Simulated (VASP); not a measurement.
## Si2GeC: energy above the fitted minimum against volume, fitted and tested on a withheld row

System: Si2GeC, 1 Ge, 2 Si and 1 C in the cell, space group P-4m2. It takes the structure of COD entry 1011031, SiC (space group 216 there), with some of its atoms replaced by other elements, volume scaled by an estimate. From the study “Si2GeC: structure and properties in VASP”.

Method: Birch-Murnaghan fit, r2SCAN; plane waves and PAW; invented cell (VASP 6.6.1). The other levels ran on the cell relaxed with r2SCAN, and without spin-orbit coupling unless named. Spin-orbit coupling is left out; it would split some degenerate bands. The k-sampling is coarse for a metal, so the Fermi level, pressures and the shape of the cell carry errors. All values are for a static lattice at zero temperature.

Results; the value marked ? is withheld:

```csv
volume (Å³/atom),energy above the fitted minimum (eV/atom)
14.147,0.02509
14.448,?
14.749,0.00269
15.05,0.00000
15.351,0.00225
15.652,0.00895
15.953,0.01967
```

Choose a law, fit it, and give the withheld energy above the fitted minimum (volume = 14.448 Å³/atom).

**Law.** Energy against volume follows the Birch–Murnaghan form, which is a polynomial in the Eulerian strain: third order, a cubic in t = (V/15.05)^(−2/3) − 1. In symbols, E = c0 + c1 t + c2 t² + c3 t³, with energy above the fitted minimum in eV/atom.

**Fit.** Least squares on 6 rows gives c0 = 1.0841e-6, c1 = 0.0101483, c2 = 13.8582 and c3 = 1.12659.

```csv
volume (Å³/atom),t,computed,fit,computed − fit
14.147,0.042113,0.02509,0.025090,0.000000
14.749,0.01356,0.00269,0.002689,0.000001
15.05,0,0.00000,0.000001,-0.000001
15.351,-0.013115,0.00225,0.002249,0.000001
15.652,-0.025808,0.00895,0.008950,0.000000
15.953,-0.038101,0.01967,0.019670,0.000000
```

The slope vanishes at t = -3.66e-4, so the minimum lies at V = 15.05 × (1 + t)^(−3/2) = 15.06 Å³/atom. There B = V d²E/dV² = (4/9)(1 + t)² (d²E/dt²) / V = 131 GPa.

**Prediction.** At volume = 14.448 Å³/atom, t = 0.027588, so the law predicts 0.010852 eV/atom. The computed value is 0.01085 eV/atom, within one unit of its last digit of the prediction. The row lies between fitted rows, so this is an interpolation. The miss is of the size of the rounding of the printed values.

Wall times in the study that this comes from, which may hold more runs than are used here (VASP, r2SCAN, Si2GeC, 4 atoms, cutoff 520 eV), all on 2 MPI ranks of AMD EPYC 9R45 (Zen 5), shared host:

| run | k-mesh | runs | wall time |
| --- | --- | --- | --- |
| cell relaxation | 5×5×4 | 1 | 1.9 min |
| cell relaxation | 7×7×5 | 1 | 85 s |
| SCF | 7×7×5 | 8 | 39 to 41 s each |
| SCF and bands | 7×7×5 | 1 | 2.7 min |
| SCF and DOS | 10×10×7 | 1 | 2.4 min |

[Lines on the potential files, build, host, timing and source positions are cut from VASP's logs without a mark.]

[Logs are printed without paths, hosts, clocks, repeated set-up lines and the standing remarks that a program may print on its own settings, such as how far it seeks lower states.]

[Hosts, paths, dates, database ids (printed as entryN), source tags and the programs' standing remarks are cut or masked in the printed files.]

[A measured line is paired with the nearest computed mode of its activity, which favours agreement.]

[In band tables of VASP the shares of atoms and orbitals are scaled to a sum of 1 inside the atoms' spheres.]
